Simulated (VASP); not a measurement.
# PIr2 (Fm-3m) in VASP: single point with PBEsol

Aim: the single point of PIr2 with PBEsol.

Program: VASP 6.6.1. These are calculated values, not measurements. Logs are shortened: lines on timing, memory, paths and dates and some standing lists are left out, and cuts for length are marked.

### 1 The cell of the first run

Symmetry: Fm-3m, No. 225, cubic system. Conventional cell: a = 5.583 Å, b = 5.583 Å, c = 5.583 Å, α = 90.00°, β = 90.00°, γ = 90.00°. P (site symmetry m-3m) has 8 Ir at 2.42 Å within 3.2 Å. Within 3.2 Å of Ir (site symmetry -43m) lie 4 P at 2.42 Å and 6 Ir at 2.79 Å.

### 2 Single point, PBEsol

The input, INCAR:

```
SYSTEM = PIr2
PREC     = Accurate       ! precision mode
ENCUT    = 500            ! plane-wave cutoff, eV
EDIFF    = 1E-6           ! SCF threshold, eV
ISMEAR   = 0              ! smearing method
SIGMA    = 0.05           ! smearing width, eV
LREAL    = .False.        ! projectors in reciprocal space
LASPH    = .True.         ! aspherical terms in the spheres
NELM     = 120            ! most SCF steps
ALGO     = Normal         ! electronic algorithm
ISIF     = 2              ! what is computed and relaxed
LWAVE    = .False.        ! write WAVECAR
LCHARG   = .False.        ! write CHGCAR
GGA      = PS             ! functional
NBANDS   = 18             ! bands
GGA_COMPAT= .False.
```

The input, KPOINTS:

```
regular mesh
0
Gamma
  10 10 10
  0 0 0
```

The input, POSCAR:

```
PIr2
1.0
    0.0000000000      2.7913319518      2.7913319518
    2.7913319518      0.0000000000      2.7913319518
    2.7913319518      2.7913319518      0.0000000000
P Ir
1 2
Direct
    0.0000000000      0.0000000000      0.0000000000
    0.2500000000      0.2500000000      0.2500000000
    0.7500000000      0.7500000000      0.7500000000
```

Potentials or basis: VASP PAW PBE potentials, release 64 (P, Ir).

Launch:

```
$ cat potpaw_PBE.64/P/POTCAR potpaw_PBE.64/Ir/POTCAR > POTCAR
$ mpirun -np 1 vasp_std > vasp.out
```

OUTCAR:

```text
SYSTEM = PIr2
   PREC = Accurate
   ENCUT = 500
   EDIFF = 1E-6
   ISMEAR = 0
   LREAL = .False.
   LASPH = .True.
   NELM = 120
   ISIF = 2
   GGA = PS

 ion  position               nearest neighbor table
   1  0.000  0.000  0.000-   3 2.42   3 2.42   3 2.42   2 2.42   3 2.42   2 2.42   2 2.42   2 2.42

   2  0.250  0.250  0.250-   1 2.42   1 2.42   1 2.42   1 2.42   3 2.79   3 2.79   3 2.79   3 2.79
                             3 2.79   3 2.79
   3  0.750  0.750  0.750-   1 2.42   1 2.42   1 2.42   1 2.42   2 2.79   2 2.79   2 2.79   2 2.79
                             2 2.79   2 2.79

  LATTYP: Found a face centered cubic cell.
 ALAT       =     5.5826639036

  Lattice vectors:

 A1 = (   0.0000000000,   2.7913319518,   2.7913319518)
 A2 = (   2.7913319518,   0.0000000000,   2.7913319518)
 A3 = (   2.7913319518,   2.7913319518,   0.0000000000)

Analysis of symmetry for initial positions (statically):
=====================================================================
 Subroutine PRICEL returns:
 Original cell was already a primitive cell.

 Routine SETGRP: Setting up the symmetry group for a
 face centered cubic supercell.

 Subroutine GETGRP returns: Found 48 space group operations
 (whereof 48 operations were pure point group operations)
 out of a pool of 48 trial point group operations.

The static configuration has the point symmetry O_h .

Analysis of symmetry for dynamics (positions and initial velocities):
=====================================================================
 Subroutine PRICEL returns:
 Original cell was already a primitive cell.

 Routine SETGRP: Setting up the symmetry group for a
 face centered cubic supercell.

 Subroutine GETGRP returns: Found 48 space group operations
 (whereof 48 operations were pure point group operations)
 out of a pool of 48 trial point group operations.

The dynamic configuration has the point symmetry O_h .

 Subroutine INISYM returns: Found 48 space group operations
 (whereof 48 operations are pure point group operations),
 and found     1 'primitive' translations

----------------------------------------------------------------------------------------

                                     Primitive cell

  volume of cell :      43.4975

  direct lattice vectors                    reciprocal lattice vectors
     0.000000000  2.791331952  2.791331952    -0.179125954  0.179125954  0.179125954
     2.791331952  0.000000000  2.791331952     0.179125954 -0.179125954  0.179125954
     2.791331952  2.791331952  0.000000000     0.179125954  0.179125954 -0.179125954

  length of vectors
     3.947539503  3.947539503  3.947539503     0.310255254  0.310255254  0.310255254

  position of ions in fractional coordinates (direct lattice)
     0.000000000  0.000000000  0.000000000
     0.250000000  0.250000000  0.250000000
     0.750000000  0.750000000  0.750000000

  ion indices of the primitive-cell ions
   primitive index   ion index
                 1           1
                 2           2
                 3           3

----------------------------------------------------------------------------------------

 KPOINTS: regular mesh

Automatic generation of k-mesh.
 Grid dimensions read from file:
 generate k-points for:   10   10   10

 Generating k-lattice:

  Cartesian coordinates                     Fractional coordinates (reciprocal lattice)
    -0.017912595  0.017912595  0.017912595     0.100000000  0.000000000  0.000000000
     0.017912595 -0.017912595  0.017912595     0.000000000  0.100000000  0.000000000
     0.017912595  0.017912595 -0.017912595     0.000000000  0.000000000  0.100000000

  Length of vectors
     0.031025525  0.031025525  0.031025525

  Shift w.r.t. Gamma in fractional coordinates (k-lattice)
     0.000000000  0.000000000  0.000000000

 Subroutine IBZKPT returns following result:
 ===========================================

 Found     47 irreducible k-points:

 Following reciprocal coordinates:
            Coordinates               Weight
  0.000000  0.000000  0.000000      1.000000
  0.100000  0.000000  0.000000      8.000000
  0.200000  0.000000  0.000000      8.000000
  0.300000  0.000000  0.000000      8.000000
  0.400000  0.000000  0.000000      8.000000
  0.500000  0.000000  0.000000      4.000000
[... 16 lines left out ...]
  0.300000  0.300000  0.000000      6.000000
  0.400000  0.300000  0.000000     24.000000
 [... further k-points ...]
   k-points           NKPTS =     47   k-points in BZ     NKDIM =     47   number of bands    NBANDS=     18
   number of dos      NEDOS =    301   number of ions     NIONS =      3
   total plane-waves  NPLWV =  27000
   dimension x,y,z NGX =    30 NGY =   30 NGZ =   30
   dimension x,y,z NGXF=    60 NGYF=   60 NGZF=   60
   ions per type =               1   2
   NGX,Y,Z   is equivalent  to a cutoff of  12.63, 12.63, 12.63 a.u.
   NGXF,Y,Z  is equivalent  to a cutoff of  25.27, 25.27, 25.27 a.u.
 SYSTEM =  PIr2
   PREC   = accura    normal or accurate (medium, high low for compatibility)
   ISTART =      0    job   : 0-new  1-cont  2-samecut
   ICHARG =      2    charge: 1-file 2-atom 10-const
   ISPIN  =      1    spin polarized calculation?
   LNONCOLLINEAR =      F non collinear calculations
   LSORBIT =      F    spin-orbit coupling
   LASPH  =      T    aspherical Exc in radial PAW
   ENCUT  =  500.0 eV  36.75 Ry    6.06 a.u.   7.20  7.20  7.20*2*pi/ulx,y,z
   NELM   =    120;   NELMIN=  2; NELMDL= -5     # of ELM steps
   EDIFF  = 0.1E-05   stopping-criterion for ELM
   LREAL  =      F    real-space projection
   EDIFFG = 0.1E-04   stopping-criterion for IOM
   NSW    =      0    number of steps for IOM
   IBRION =     -1    ionic relax: 0-MD 1-quasi-New 2-CG
   NFREE  =      0    steps in history (QN), initial steepest desc. (CG)
   ISIF   =      2    stress and relaxation
   ISYM   =      2    0-nonsym 1-usesym 2-fastsym
   POTIM  = 0.5000    time-step for ionic-motion
   TEBEG  =    0.0;   TEEND  =   0.0 temperature during run
   PSTRESS=    0.0 pullay stress
   NELECT =      23.0000    total number of electrons
   NUPDOWN=      -1.0000    fix difference up-down
   EMIN   =  10.00;   EMAX   =-10.00  energy-range for DOS
   EFERMI =   0.00;   METHOD = LEGACY
   ISMEAR =     0;   SIGMA  =   0.05  broadening in eV -4-tet -1-fermi 0-gaus
   EFERMI_NEDOS =   21; number of points for ismear=-14 and -15
   IALGO  =     38    algorithm
   IMIX   =      4    mixing-type and parameters
     AMIX     =   0.40;   BMIX     =  1.00
     AMIX_MAG =   1.60;   BMIX_MAG =  1.00
  volume/ion in A,a.u.               =      14.50        97.85
  Fermi-wavevector in a.u.,A,eV,Ry     =   1.323821  2.501659 23.844241  1.752502
  Thomas-Fermi vector in A             =   2.453401
   LORBIT       =      0    0 simple, 1 ext, 2 COOP (PROOUT), +10 PAW based schemes
   GGA     = PS    functional components
   LHFCALC =     F    Hartree Fock is set to
   AEXX    =    0.0000 exact exchange contribution
   IVDW    =     0    specifies the selected vdW correction
   LEPSILON=     F    determine dielectric tensor
   LRPA    =     F    only Hartree local field effects (RPA)
 non-spin polarized calculation
 Gauss-broadening in eV      SIGMA  =   0.05
  energy-cutoff  :      500.00
  volume of cell :       43.50
 maximum number of plane-waves:      1117
 NGX is ok and might be reduce to    30
   NGX = 15   NGY = 15   NGZ = 15

 number of electron      22.9999998 magnetization

 Free energy of the ion-electron system (eV)
  ---------------------------------------------------
  ext. energy  EPLUGINS =         0.00000000
  ---------------------------------------------------
  free energy    TOTEN  =       -26.68985922 eV

  energy without entropy =      -26.68964939  energy(sigma->0) =      -26.68975431

 E-fermi :   9.4303     XC(G=0): -12.9499

 val. band max:        9.3588940828   @ k =   0.5000   0.5000   0.0000
 cond. band min:       9.5009187567   @ k =   0.4000   0.3000   0.0000
 fundamental gap:      0.1420246739
 Fermi energy:         9.4303062551

 k-point     1 :       0.0000    0.0000    0.0000
  band No.  band energies     occupation
      1      -4.8540      2.00000
      2       2.0514      2.00000
      3       2.0514      2.00000
      4       2.0514      2.00000
      5       3.6783      2.00000
      6       3.6783      2.00000
[... 10 lines left out ...]
     17      14.3425      0.00000
     18      14.3425      0.00000

 k-point     2 :       0.1000    0.0000    0.0000
  band No.  band energies     occupation
      1      -4.7314      2.00000
      2       1.9922      2.00000
      3       2.1332      2.00000
      4       2.1332      2.00000
      5       3.7870      2.00000
      6       3.7870      2.00000
[... 10 lines left out ...]
     17      15.0006      0.00000
     18      15.0006      0.00000

 k-point     3 :       0.2000    0.0000    0.0000
  band No.  band energies     occupation
      1      -4.3907      2.00000
      2       1.8704      2.00000
      3       2.3650      2.00000
      4       2.3650      2.00000
      5       4.1108      2.00000
      6       4.1108      2.00000
[... 10 lines left out ...]
     17      16.0850      0.00000
     18      16.0850      0.00000

 k-point     4 :       0.3000    0.0000    0.0000
  band No.  band energies     occupation
      1      -3.9218      2.00000
      2       1.7843      2.00000
      3       2.7000      2.00000
      4       2.7000      2.00000
      5       4.6355      2.00000
      6       4.6355      2.00000
[... 375 lines left out ...]
      4       2.9589      2.00000
      5       4.4356      2.00000
      6       5.0092      2.00000
[... 10 lines left out ...]
     17      16.4720      0.00000
     18      18.8499      0.00000

 k-point    23 :       0.3000    0.3000    0.0000
  band No.  band energies     occupation
      1      -3.6560      2.00000
      2       0.9684      2.00000
      3       3.4623      2.00000
      4       3.4623      2.00000
      5       4.2036      2.00000
      6       4.8302      2.00000
[... 10 lines left out ...]
     17      18.1605      0.00000
     18      18.1605      0.00000

 k-point    24 :       0.4000    0.3000    0.0000
  band No.  band energies     occupation
      1      -3.3381      2.00000
      2       0.9128      2.00000
      3       3.6642      2.00000
      4       3.7892      2.00000
      5       4.4529      2.00000
      6       4.9379      2.00000
[... 10 lines left out ...]
     17      18.4607      0.00000
     18      18.5368      0.00000

 [... further k-points ...]

------------------------ aborting loop because EDIFF is reached ----------------------------------------

  FORCE on cell =-STRESS in cart. coord.  units (eV):
  Direction    XX          YY          ZZ          XY          YZ          ZX
  --------------------------------------------------------------------------------------
  -------------------------------------------------------------------------------------
  Total       -1.8141268     -1.8141268     -1.8141268      0.0000000     -0.0000000     -0.0000000
  in kB      -66.8211233    -66.8211233    -66.8211233      0.0000000     -0.0000000     -0.0000000
  external PRESSURE =     -66.8211233 kB  Pullay stress =       0.0000000 kB

 VOLUME and BASIS-vectors are now :
 -----------------------------------------------------------------------------
  energy-cutoff  :      500.00
  volume of cell :       43.50
      direct lattice vectors                 reciprocal lattice vectors
     0.000000000  2.791331952  2.791331952    -0.179125954  0.179125954  0.179125954
     2.791331952  0.000000000  2.791331952     0.179125954 -0.179125954  0.179125954
     2.791331952  2.791331952  0.000000000     0.179125954  0.179125954 -0.179125954

 POSITION                                       TOTAL-FORCE (eV/Angst)
 -----------------------------------------------------------------------------------
      0.00000      0.00000      0.00000         0.000000      0.000000      0.000000
      1.39567      1.39567      1.39567        -0.000000     -0.000000      0.000000
      4.18700      4.18700      4.18700         0.000000      0.000000     -0.000000
 -----------------------------------------------------------------------------------
    total drift:                               -0.000000      0.000000      0.000000

  FREE ENERGIE OF THE ION-ELECTRON SYSTEM (eV)
  ---------------------------------------------------
  free  energy   TOTEN  =       -26.6898592245 eV

  energy  without entropy=      -26.6896493859  energy(sigma->0) =      -26.68975431
```

Wall time 32 s (1 thread of Intel Xeon 8481C, shared host); peak memory 0.19 GiB.

What came out:

| Quantity | Value |
| --- | --- |
| Free energy | -26.6899 eV |
| Pressure | -6.7 GPa |
| Band gap on the k mesh | zero (an odd number of electrons rules out a gap without spin polarisation) |

Caveat: the cell stands under tension; the PAW data sets were made with another functional, which shifts forces and pressure a little; spin-orbit coupling is left out, which moves the levels of the heavy elements.

The gap in the log of VASP goes by the Fermi energy; the results here count the filled bands.